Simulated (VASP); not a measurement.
# YBiO2F2 (P1) in VASP: notebook, part 2 of 2

VASP 6.6.1.

## (4) Single point, PBEsol

INCAR reads:

```
PREC     = Accurate       # precision mode
ENCUT    = 520            # plane-wave cutoff, eV
EDIFF    = 1E-6           # SCF threshold, eV
ISMEAR   = -1             # smearing method
SIGMA    = 0.0689         # smearing width, eV
LREAL    = Auto         
LASPH    = T              # aspherical terms in the spheres
NELM     = 100            # most SCF steps
ALGO     = Normal         # electronic algorithm
ISIF     = 2              # what is computed and relaxed
LWAVE    = F              # write WAVECAR
LCHARG   = F              # write CHGCAR
GGA      = PS             # functional
NBANDS   = 93             # bands
```

KPOINTS reads:

```
Automatic mesh
0
Gamma
  2 2 2
  0.5 0.5 0.5
```

POSCAR reads:

```
YBiO2F2
1.0
   -3.9544911423     -3.9544911423      0.0000000000
    0.0000000000      0.0000000000      5.6519982757
   -3.9544911423      7.9089822846      0.0000000000
Y Bi O F
3 3 6 6
Direct
    0.6217421943     -0.0155461831      0.3103855732
    0.2976026390      0.0119214474      0.6550534334
   -0.0448442864     -0.0077316018      0.0092520964
    0.1308312451      0.5112161857      0.3601090377
    0.8313742228      0.4862091009      0.6778482752
    0.4412185885      0.4920502209      0.0010102438
    0.4439748639      0.7542404990      0.4717674831
    0.1390800941      0.7224137023      0.8648189810
    0.7882081127      0.7290209230      0.1547207916
    0.3155610389      0.1922118421      0.1449571250
   -0.0496349576      0.2523403105      0.5132126807
    0.5723021206      0.3405347819      0.8026927408
    0.4781057618      0.2257288374      0.4701970325
    0.0925435545      0.1505448088      0.8274185516
    0.7828973578      0.2335980897      0.1725729832
    0.2774006298      0.7644374236      0.1782673526
   -0.0255760677      0.7968682544      0.4936848416
    0.6614052831      0.8029397354      0.8109510304
```

Potentials or basis: VASP PAW PBE potentials, release 64 (Y_sv, Bi_d, O, F).

Launch:

```sh
cat potpaw_PBE.64/Y_sv/POTCAR potpaw_PBE.64/Bi_d/POTCAR potpaw_PBE.64/O/POTCAR potpaw_PBE.64/F/POTCAR > POTCAR
mpirun -np 1 vasp_std > vasp.out
```

OUTCAR:

```text
PREC = Accurate
   ENCUT = 520
   EDIFF = 1E-6
   ISMEAR = -1
   LREAL = Auto
   LASPH = T
   NELM = 100
   ISIF = 2
   GGA = PS

 ion  position               nearest neighbor table
   1  0.622  0.984  0.310-  10 2.21  15 2.23  16 2.28  13 2.28   7 2.37  17 2.37   9 2.38  11 2.61
                             3 3.70   6 3.81   4 3.83   3 3.84   6 3.87   4 3.96   2 4.01   2 4.04
   2  0.298  0.012  0.655-  17 2.27  14 2.31  11 2.38  18 2.38  13 2.49  12 2.50   7 2.50   8 2.82
                             4 3.75   4 3.76   5 3.79   5 3.97   6 3.98   5 4.00   3 4.01   1 4.01
   3  0.955  0.992  0.009-  14 2.18  18 2.26  10 2.29  16 2.33   9 2.35  15 2.40   8 2.42  12 3.05
                             1 3.70   1 3.84   6 3.94   6 3.94   5 3.95   5 4.00   4 4.01   2 4.01
[... 980 lines left out ...]

 VOLUME and BASIS-vectors are now :
 -----------------------------------------------------------------------------
  energy-cutoff  :      520.00
  volume of cell :      265.16
      direct lattice vectors                 reciprocal lattice vectors
    -3.954491142 -3.954491142  0.000000000    -0.168584691 -0.084292345  0.000000000
     0.000000000  0.000000000  5.651998276     0.000000000  0.000000000  0.176928575
    -3.954491142  7.908982285  0.000000000    -0.084292345  0.084292345  0.000000000

 POSITION                                       TOTAL-FORCE (eV/Angst)
 -----------------------------------------------------------------------------------
     -3.68609     -0.00384      5.56413         0.515917      0.690341      0.033115
     -3.76727      4.00394      0.06738        -0.475028     -0.646216      0.267977
     -3.81374     -3.70398      5.60830        -1.330720      0.342182     -0.941314
     -1.94142      2.33072      2.88939         0.451171     -1.401218     -0.113161
     -5.96821      2.07343      2.74805         0.975327      1.008591      0.827166
     -1.74879     -1.73680      2.78107        -0.929634      0.116879     -0.045299
[... 10 lines left out ...]
     -5.80562      0.05119      4.50390        -0.090229      0.328753     -0.206573
     -5.82242      3.79828      4.53821         0.802861      0.626644      1.253694
 -----------------------------------------------------------------------------------
    total drift:                               -0.014067      0.016294     -0.002202

  FREE ENERGIE OF THE ION-ELECTRON SYSTEM (eV)
  ---------------------------------------------------
  free  energy   TOTEN  =      -124.8631054451 eV

  energy  without entropy=     -124.8631054399  energy(sigma->0) =     -124.86310544
```

OSZICAR:

```text
N       E                     dE             d eps       ncg     rms          rms(c)
DAV:   1     0.199756275371E+04    0.19976E+04   -0.77983E+04  1488   0.190E+03
DAV:   2     0.205693577482E+03   -0.17919E+04   -0.17212E+04  1592   0.532E+02
DAV:   3    -0.116756846616E+03   -0.32245E+03   -0.30997E+03  1653   0.223E+02
DAV:   4    -0.143664895905E+03   -0.26908E+02   -0.26666E+02  2008   0.629E+01
DAV:   5    -0.145225133497E+03   -0.15602E+01   -0.15580E+01  2536   0.131E+01    0.534E+01
DAV:   6    -0.124986725433E+03    0.20238E+02   -0.98377E+01  2206   0.501E+01    0.472E+01
DAV:   7    -0.125087657297E+03   -0.10093E+00   -0.13167E+01  1872   0.118E+01    0.315E+01
DAV:   8    -0.125021027949E+03    0.66629E-01   -0.37706E+00  2131   0.775E+00    0.430E+00
DAV:   9    -0.124863010373E+03    0.15802E+00   -0.15050E+00  2144   0.453E+00    0.119E+00
DAV:  10    -0.124863773346E+03   -0.76297E-03   -0.16237E-01  2040   0.157E+00    0.814E-01
DAV:  11    -0.124862488201E+03    0.12851E-02   -0.24680E-02  2112   0.647E-01    0.235E-01
DAV:  12    -0.124862840313E+03   -0.35211E-03   -0.26265E-03  2032   0.226E-01    0.136E-01
DAV:  13    -0.124863048836E+03   -0.20852E-03   -0.59566E-04  2120   0.103E-01    0.537E-02
DAV:  14    -0.124863084032E+03   -0.35196E-04   -0.10638E-04  2152   0.433E-02    0.192E-02
DAV:  15    -0.124863099937E+03   -0.15905E-04   -0.24914E-05  1856   0.233E-02    0.118E-02
DAV:  16    -0.124863103653E+03   -0.37159E-05   -0.58060E-06  1552   0.118E-02    0.342E-03
DAV:  17    -0.124863105307E+03   -0.16539E-05   -0.21051E-06  1304   0.594E-03    0.176E-03
DAV:  18    -0.124863105445E+03   -0.13810E-06   -0.49821E-07  1016   0.368E-03
   1 F= -.12486311E+03 E0= -.12486311E+03  d E =-.521115E-08
```

stdout:

```text
POSCAR found type information on POSCAR Y BiO F
 POSCAR found :  4 types and      18 ions
 scaLAPACK will be used
 -----------------------------------------------------------------------------
|                                                                             |
|                                                                             |
|     You enforced a specific xc type in the INCAR file but a different       |
|     I HOPE YOU KNOW WHAT YOU ARE DOING!                                     |
|                                                                             |
 -----------------------------------------------------------------------------

 LDA part: xc-table for (Slater+PW92), standard interpolation
 POSCAR, INCAR and KPOINTS ok, starting setup
 FFT: planning ... GRIDC
 FFT: planning ... GRID_SOFT
 FFT: planning ... GRID
 WAVECAR not read
 entering main loop
```

Wall time 4.8 min (1 thread of Intel Xeon Platinum 8488C (Sapphire Rapids), shared host); peak memory 0.43 GiB.

What came out:

```
Free energy            : -124.8631 eV
Pressure               : -2.9 GPa
Largest force          : 1.909 eV/Å
Band gap on the k mesh : 2.80 eV
```

Forces on the atoms (eV/Å):
```
Y    0.516  0.690  0.033
Y   -0.475 -0.646  0.268
Y   -1.331  0.342 -0.941
Bi   0.451 -1.401 -0.113
Bi   0.975  1.009  0.827
Bi  -0.930  0.117 -0.045
O   -0.847  1.195  0.015
O    0.740 -0.789 -0.242
O   -0.184  0.481  0.810
O    0.969  0.491  0.699
O   -1.143 -1.324 -0.247
O    0.269 -0.231 -1.875
F    0.143  1.288 -0.077
F    0.409 -0.738  1.087
F   -0.643 -1.097 -0.708
F    0.368 -0.341 -0.537
F   -0.090  0.329 -0.207
F    0.803  0.627  1.254
```

Levels at points of the mesh, in eV from the valence-band top:
| k point | band 74 | band 75 | band 76 | band 77 | band 78 | band 79 | band 80 | band 81 | band 82 | band 83 |
| --- | --- | --- | --- | --- | --- | --- | --- | --- | --- | --- |
| (0.25, 0.25, 0.25) | -1.52 | -1.30 | -0.85 | -0.69 | -0.02 | 2.94 | 3.12 | 3.44 | 3.62 | 4.00 |

Caveat: the k points lie up to 0.59 Å⁻¹ apart; the atoms stand as in a frame of molecular dynamics; the PAW data sets were made with another functional, which shifts forces and pressure a little; spin-orbit coupling is left out, which moves the levels of the heavy elements; a shifted mesh leaves out Γ, where band edges can lie.

## (5) Overview

```csv
cell,gap on the mesh (eV),pressure (GPa),largest force (eV/Å)
"as given, atomic positions A",3.30,-2.9,2.37
"as given, atomic positions B",3.05,-2.4,2.50
"as given, atomic positions C",2.80,-2.9,1.91
```

Alike in all rows: task single point; level PBEsol; potentials or basis VASP PAW PBE potentials, release 64 (Y_sv, Bi_d, O, F); no spin polarisation; k mesh 2 × 2 × 2, shifted; cutoff (eV) 520; smearing fermi-dirac 0.0689 eV.

Caveats: all runs use coarse meshes; the atoms stand as in a frame of molecular dynamics; the PAW data sets were made with another functional, which shifts forces and pressure a little; spin-orbit coupling is left out, which moves the levels of the heavy elements; a shifted mesh leaves out Γ, where band edges can lie.

Absolute energies hang on the potentials; compare differences alone.
